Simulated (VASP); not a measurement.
# La3Mg (P1) in VASP: further runs

La3Mg is run at these levels: r2SCAN; tasks: single point.

Everything below comes from runs of VASP 6.6.1. Logs are shortened: lines on timing, memory, paths and dates and some standing lists are left out, and cuts for length are marked.

**1. The cell of the first run**

The typed cell holds 4 atoms: a = 5.139 Å, b = 5.139 Å, c = 5.139 Å, α = 90.00°, β = 90.00°, γ = 90.00°.

**2. Single point, r2SCAN**

Contents of POSCAR:

```
La3Mg
1.0
    5.1390950000      0.0000000000      0.0000000000
    0.0000000000      5.1390950000      0.0000000000
    0.0000000000      0.0000000000      5.1390950000
La Mg
3 1
Direct
    0.5040996921      0.5008318228      0.0028657595
    0.4991042693      0.0020651384      0.5043096706
    0.0016005371      0.4936760381      0.4908564403
    0.0043449623     -0.0069790740     -0.0009715643
```

Contents of INCAR.step1:

```
SYSTEM = La3Mg
PREC = Accurate
ENCUT = 520
ISMEAR = -1
SIGMA = 0.1
LREAL = .False.
LASPH = .True.
NELM = 80
NBANDS = 26
GGA = PE
ALGO = Normal
EDIFF = 1E-4
LWAVE = .True.
LCHARG = .False.
```

Contents of INCAR.step2:

```
SYSTEM = La3Mg
PREC = Accurate
ENCUT = 520
EDIFF = 1E-6
ISMEAR = -1
SIGMA = 0.1
LREAL = .False.
LASPH = .True.
NELM = 80
ALGO = Normal
ISIF = 2
LWAVE = .False.
LCHARG = .True.
METAGGA = R2SCAN
LMIXTAU = .True.
LELF = .True.
LVHAR = .True.
NBANDS = 26
ISTART = 1
```

Contents of KPOINTS:

```
Automatic mesh
0
Gamma
  3 3 3
  0 0 0
```

Potentials or basis: VASP PAW PBE potentials, release 64 (La, Mg).

Launch:

```sh
> cat potpaw_PBE.64/La/POTCAR potpaw_PBE.64/Mg/POTCAR > POTCAR
> cp INCAR.step1 INCAR
> mpirun -np 1 vasp_std > vasp.out
> cp INCAR.step2 INCAR
> mpirun -np 1 vasp_std > vasp.out
```

OUTCAR:

```text
SYSTEM = La3Mg
   PREC = Accurate
   ENCUT = 520
   EDIFF = 1E-6
   ISMEAR = -1
   LREAL = .False.
   LASPH = .True.
   NELM = 80
   ISIF = 2
   METAGGA = R2SCAN
   ISTART = 1

 ion  position               nearest neighbor table
   1  0.504  0.501  0.003-   3 3.58   3 3.60   4 3.60   4 3.61   2 3.62   2 3.63   2 3.63   2 3.64
                             4 3.66   4 3.66   3 3.67
   2  0.499  0.002  0.504-   3 3.60   4 3.60   3 3.61   1 3.62   1 3.63   4 3.63   4 3.63   1 3.63
                             1 3.64   3 3.66   3 3.67
   3  0.002  0.494  0.491-   1 3.58   2 3.60   1 3.60   4 3.60   4 3.61   2 3.61   2 3.66   4 3.66
                             4 3.67   1 3.67   2 3.67
   4  0.004  0.993  0.999-   2 3.60   3 3.60   1 3.60   1 3.61   3 3.61   2 3.63   2 3.63   3 3.66
                             1 3.66   1 3.66   3 3.67

  LATTYP: Found a simple cubic cell.
 ALAT       =     5.1390950000

  Lattice vectors:

 A1 = (   5.1390950000,   0.0000000000,   0.0000000000)
 A2 = (   0.0000000000,   5.1390950000,   0.0000000000)
 A3 = (   0.0000000000,   0.0000000000,   5.1390950000)

Analysis of symmetry for initial positions (statically):
=====================================================================
 Subroutine PRICEL returns:
 Original cell was already a primitive cell.

 Routine SETGRP: Setting up the symmetry group for a
 simple cubic supercell.

 Subroutine GETGRP returns: Found  1 space group operations
 (whereof  1 operations were pure point group operations)
 out of a pool of 48 trial point group operations.

The static configuration has the point symmetry C_1 .

Analysis of symmetry for dynamics (positions and initial velocities):
=====================================================================
 Subroutine PRICEL returns:
 Original cell was already a primitive cell.

 Routine SETGRP: Setting up the symmetry group for a
 simple cubic supercell.

 Subroutine GETGRP returns: Found  1 space group operations
 (whereof  1 operations were pure point group operations)
 out of a pool of 48 trial point group operations.

The dynamic configuration has the point symmetry C_1 .

 Subroutine INISYM returns: Found  1 space group operations
 (whereof  1 operations are pure point group operations),
 and found     1 'primitive' translations

----------------------------------------------------------------------------------------

                                     Primitive cell
[... 83 lines left out ...]
   NELM   =     80;   NELMIN=  2; NELMDL=  0     # of ELM steps
   EDIFF  = 0.1E-05   stopping-criterion for ELM
   LREAL  =      F    real-space projection
   EDIFFG = 0.1E-04   stopping-criterion for IOM
   NSW    =      0    number of steps for IOM
   IBRION =     -1    ionic relax: 0-MD 1-quasi-New 2-CG
   NFREE  =      0    steps in history (QN), initial steepest desc. (CG)
   ISIF   =      2    stress and relaxation
   ISYM   =      2    0-nonsym 1-usesym 2-fastsym
   POTIM  = 0.5000    time-step for ionic-motion
   TEBEG  =    0.0;   TEEND  =   0.0 temperature during run
   PSTRESS=    0.0 pullay stress
   NELECT =      35.0000    total number of electrons
   NUPDOWN=      -1.0000    fix difference up-down
   EMIN   =  10.00;   EMAX   =-10.00  energy-range for DOS
   EFERMI =   0.00;   METHOD = LEGACY
   ISMEAR =    -1;   SIGMA  =   0.10  broadening in eV -4-tet -1-fermi 0-gaus
   EFERMI_NEDOS =   21; number of points for ismear=-14 and -15
   IALGO  =     38    algorithm
   IMIX   =      4    mixing-type and parameters
     AMIX     =   0.40;   BMIX     =  1.00
     AMIX_MAG =   1.60;   BMIX_MAG =  1.00
  volume/ion in A,a.u.               =      33.93       228.98
  Fermi-wavevector in a.u.,A,eV,Ry     =   1.042024  1.969139 14.773384  1.085813
  Thomas-Fermi vector in A             =   2.176670
   LORBIT       =      0    0 simple, 1 ext, 2 COOP (PROOUT), +10 PAW based schemes
   METAGGA = R2SCAN    functional components
   LHFCALC =     F    Hartree Fock is set to
   AEXX    =    0.0000 exact exchange contribution
   IVDW    =     0    specifies the selected vdW correction
   LEPSILON=     F    determine dielectric tensor
   LRPA    =     F    only Hartree local field effects (RPA)
 non-spin polarized calculation
  energy-cutoff  :      520.00
  volume of cell :      135.73
 maximum number of plane-waves:      3743
 NGX is ok and might be reduce to    40
   NGX = 19   NGY = 19   NGZ = 19

 number of electron      35.0000001 magnetization

 Free energy of the ion-electron system (eV)
  ---------------------------------------------------
  ext. energy  EPLUGINS =         0.00000000
  ---------------------------------------------------
  free energy    TOTEN  =       -93.66772702 eV

  energy without entropy =      -93.54484900  energy(sigma->0) =      -93.60628801

 E-fermi :   6.8288     XC(G=0):  -9.9686

 val. band max:        6.4359159470   @ k =  -0.3333  -0.3333   0.3333
 cond. band min:       6.8434907461   @ k =   0.0000   0.0000   0.3333
 fundamental gap:      0.4075747991
 Fermi energy:         6.8288302148

 k-point     1 :       0.0000    0.0000    0.0000
  band No.  band energies     occupation
      1     -27.2832      2.00000
      2     -26.9906      2.00000
      3     -26.9893      2.00000
      4     -11.0519      2.00000
      5     -11.0478      2.00000
      6     -11.0471      2.00000
[... 395 lines left out ...]
     25       8.8406      0.00000
     26       8.8607      0.00000

------------------------ aborting loop because EDIFF is reached ----------------------------------------

  FORCE on cell =-STRESS in cart. coord.  units (eV):
  Direction    XX          YY          ZZ          XY          YZ          ZX
  --------------------------------------------------------------------------------------
  -------------------------------------------------------------------------------------
  Total       -0.0311034     -0.0213814     -0.0244753     -0.0045232     -0.0042127      0.0019260
  in kB       -0.3671632     -0.2523986     -0.2889211     -0.0533948     -0.0497288      0.0227356
  external PRESSURE =      -0.3028276 kB  Pullay stress =       0.0000000 kB

 VOLUME and BASIS-vectors are now :
 -----------------------------------------------------------------------------
  energy-cutoff  :      520.00
  volume of cell :      135.73
      direct lattice vectors                 reciprocal lattice vectors
     5.139095000  0.000000000  0.000000000     0.194586790  0.000000000  0.000000000
     0.000000000  5.139095000  0.000000000     0.000000000  0.194586790  0.000000000
     0.000000000  0.000000000  5.139095000     0.000000000  0.000000000  0.194586790

 POSITION                                       TOTAL-FORCE (eV/Angst)
 -----------------------------------------------------------------------------------
      2.59062      2.57382      0.01473        -0.004108     -0.029484     -0.054391
      2.56494      0.01061      2.59170         0.035316     -0.059367     -0.020365
      0.00823      2.53705      2.52256         0.004027      0.026762      0.084252
      0.02233      5.10323      5.13410        -0.035234      0.062089     -0.009496
 -----------------------------------------------------------------------------------
    total drift:                               -0.000625     -0.000807     -0.000824

  FREE ENERGIE OF THE ION-ELECTRON SYSTEM (eV)
  ---------------------------------------------------
  free  energy   TOTEN  =       -93.6677270156 eV

  energy  without entropy=      -93.5448490027  energy(sigma->0) =      -93.60628801
```

OSZICAR.step1:

```text
N       E                     dE             d eps       ncg     rms          rms(c)
DAV:   1     0.439000766066E+03    0.43900E+03   -0.12250E+04   728   0.174E+03
DAV:   2     0.536780509766E+02   -0.38532E+03   -0.37796E+03  1152   0.339E+02
DAV:   3    -0.795958386413E+01   -0.61638E+02   -0.60075E+02  1090   0.180E+02
DAV:   4    -0.154803965796E+02   -0.75208E+01   -0.68505E+01  1448   0.648E+01
DAV:   5    -0.165575264349E+02   -0.10771E+01   -0.10594E+01  1440   0.243E+01    0.451E+00
DAV:   6    -0.163961216692E+02    0.16140E+00   -0.20104E+00  1392   0.947E+00    0.236E+00
DAV:   7    -0.163896893720E+02    0.64323E-02   -0.36931E-01  1368   0.463E+00    0.907E-01
DAV:   8    -0.163978288201E+02   -0.81394E-02   -0.78630E-02  1384   0.231E+00    0.209E-01
DAV:   9    -0.163990660260E+02   -0.12372E-02   -0.62819E-03  1440   0.734E-01    0.134E-01
DAV:  10    -0.163994859137E+02   -0.41989E-03   -0.14908E-03  1416   0.313E-01    0.237E-02
DAV:  11    -0.163994823041E+02    0.36096E-05   -0.47065E-05   784   0.981E-02
   1 F= -.16399482E+02 E0= -.16326708E+02  d E =-.145549E+00
```

It took 4.7 min on 1 thread of Intel Xeon 6975P-C, shared host; peak memory 0.29 GiB.

Results:

| Quantity | Value |
| --- | --- |
| Free energy | -93.6677 eV |
| Pressure | 0.0 GPa |
| Largest force | 0.088 eV/Å |
| Band gap on the k mesh | zero (an odd number of electrons leaves a band half filled) |

Forces on the atoms (eV/Å):
```
La  -0.004 -0.029 -0.054
La   0.035 -0.059 -0.020
La   0.004  0.027  0.084
Mg  -0.035  0.062 -0.009
```

Levels at points of the mesh, in eV from the Fermi level:
| k point | band 15 | band 16 | band 17 | band 18 | band 19 | band 20 |
| --- | --- | --- | --- | --- | --- | --- |
| (0.00, 0.00, 0.00) | -0.95 | -0.94 | -0.83 | -0.83 | -0.83 | 1.47 |

Caveat: the k points lie up to 0.41 Å⁻¹ apart, so energies, pressures and gaps hold an error of the mesh; the PAW data sets were made with another functional, which shifts forces and pressure a little; spin-orbit coupling is left out, which moves the levels of the heavy elements.

**3. Single point, r2SCAN**

Contents of POSCAR:

```
La3Mg
1.0
    5.1390950000      0.0000000000      0.0000000000
    0.0000000000      5.1390950000      0.0000000000
    0.0000000000      0.0000000000      5.1390950000
La Mg
3 1
Direct
    0.5039703668      0.5008106445      0.0027333851
    0.4991448460      0.0017154649      0.5040316947
    0.0017104491      0.4938782883      0.4910217457
    0.0043237861     -0.0068104753     -0.0007265284
```

Contents of INCAR.step1:

```
PREC = Accurate ; ENCUT = 520
ISMEAR = -1 ; SIGMA = 0.1
LREAL = F ; LASPH = T
NELM = 100 ; NBANDS = 26
GGA = PE ; ALGO = Normal
EDIFF = 1E-4 ; LWAVE = T
LCHARG = F
```

Contents of INCAR.step2:

```
PREC = Accurate ; ENCUT = 520
EDIFF = 1E-6 ; ISMEAR = -1
SIGMA = 0.1 ; LREAL = F
LASPH = T ; NELM = 100
ALGO = Normal ; ISIF = 2
LWAVE = F ; LCHARG = T
METAGGA = R2SCAN ; LMIXTAU = T
LELF = T ; LVHAR = T
NBANDS = 26 ; ISTART = 1
```

Contents of KPOINTS:

```
Automatic mesh
0
Gamma
  3 3 3
```

Potentials or basis: VASP PAW PBE potentials, release 64 (La, Mg).

Launch:

```sh
> cat potpaw_PBE.64/La/POTCAR potpaw_PBE.64/Mg/POTCAR > POTCAR
> cp INCAR.step1 INCAR
> mpirun -np 1 vasp_std > vasp.out
> cp INCAR.step2 INCAR
> mpirun -np 1 vasp_std > vasp.out
```

Wall time 4.8 min (1 thread of Intel Xeon 6975P-C, shared host); peak memory 0.29 GiB.

The run converged. Its results:

* Free energy: -93.6680 eV
* Pressure: 0.0 GPa
* Largest force: 0.087 eV/Å
* Band gap on the k mesh: zero (an odd number of electrons leaves a band half filled)

Forces on the atoms (eV/Å):
```
La  -0.003 -0.030 -0.053
La   0.035 -0.054 -0.017
La   0.002  0.024  0.084
Mg  -0.035  0.060 -0.014
```

Levels at points of the mesh, in eV from the Fermi level:
```tsv
k point	band 14	band 15	band 16	band 17	band 18	band 19	band 20	band 21
(0.00, 0.00, 0.00)	-2.65	-0.95	-0.94	-0.83	-0.83	-0.83	1.47	1.48
```

Caveat: the k points lie up to 0.41 Å⁻¹ apart, so energies, pressures and gaps hold an error of the mesh; the PAW data sets were made with another functional, which shifts forces and pressure a little; spin-orbit coupling is left out, which moves the levels of the heavy elements.

**4. Single point, r2SCAN**

Contents of POSCAR:

```
La3Mg
1.0
    5.1390950000      0.0000000000      0.0000000000
    0.0000000000      5.1390950000      0.0000000000
    0.0000000000      0.0000000000      5.1390950000
La Mg
3 1
Direct
    0.5027096359      0.4997052122      0.0000358020
    0.5005449858     -0.0030101293      0.5009530143
    0.0027963301      0.4964036009      0.4949660318
    0.0030982869     -0.0035048160      0.0011053228
```

Contents of INCAR.step1:

```
SYSTEM = La3Mg
ALGO     = Normal         ! electronic algorithm
EDIFF    = 1E-4           ! SCF threshold, eV
ENCUT    = 520            ! plane-wave cutoff, eV
GGA      = PE             ! functional
ISMEAR   = -1             ! smearing method
LASPH    = .True.         ! aspherical terms in the spheres
LCHARG   = .False.        ! write CHGCAR
LREAL    = .False.        ! projectors in reciprocal space
LWAVE    = .True.         ! write WAVECAR
NBANDS   = 26             ! bands
NELM     = 100            ! most SCF steps
PREC     = Accurate       ! precision mode
SIGMA    = 0.1            ! smearing width, eV
```

Contents of INCAR.step2:

```
SYSTEM = La3Mg
ALGO     = Normal         ! electronic algorithm
EDIFF    = 1E-7           ! SCF threshold, eV
ENCUT    = 520            ! plane-wave cutoff, eV
ISIF     = 2              ! what is computed and relaxed
ISMEAR   = -1             ! smearing method
ISTART   = 1            
LASPH    = .True.         ! aspherical terms in the spheres
LCHARG   = .False.        ! write CHGCAR
LMIXTAU  = .True.       
LREAL    = .False.        ! projectors in reciprocal space
LWAVE    = .False.        ! write WAVECAR
METAGGA  = R2SCAN         ! meta-GGA
NBANDS   = 26             ! bands
NELM     = 100            ! most SCF steps
PREC     = Accurate       ! precision mode
SIGMA    = 0.1            ! smearing width, eV
```

Contents of KPOINTS:

```
k-points
0
Gamma
  3 3 3
  0 0 0
```

Launch:

```sh
> cat potpaw_PBE.64/La/POTCAR potpaw_PBE.64/Mg/POTCAR > POTCAR
> cp INCAR.step1 INCAR
> mpirun -np 1 vasp_std > vasp.out
> cp INCAR.step2 INCAR
> mpirun -np 1 vasp_std > vasp.out
```

Wall time 4.7 min (1 thread of Intel Xeon 6975P-C, shared host); peak memory 0.29 GiB.

It converged, with:

- Free energy: -93.6716 eV
- Pressure: 0.0 GPa
- Largest force: 0.052 eV/Å
- Band gap on the k mesh: zero (an odd number of electrons leaves a band half filled)

Forces on the atoms (eV/Å):
```
La   0.006 -0.027 -0.017
La   0.022  0.009  0.004
La  -0.011 -0.001  0.050
Mg  -0.017  0.018 -0.037
```

Levels at points of the mesh, in eV from the Fermi level:
| k point | band 15 | band 16 | band 17 | band 18 | band 19 | band 20 |
| --- | --- | --- | --- | --- | --- | --- |
| (0.00, 0.00, 0.00) | -0.94 | -0.94 | -0.83 | -0.83 | -0.83 | 1.48 |

Caveat: the k points lie up to 0.41 Å⁻¹ apart, so energies, pressures and gaps hold an error of the mesh; the PAW data sets were made with another functional, which shifts forces and pressure a little; spin-orbit coupling is left out, which moves the levels of the heavy elements.

(Continued in part 2 of 2.)
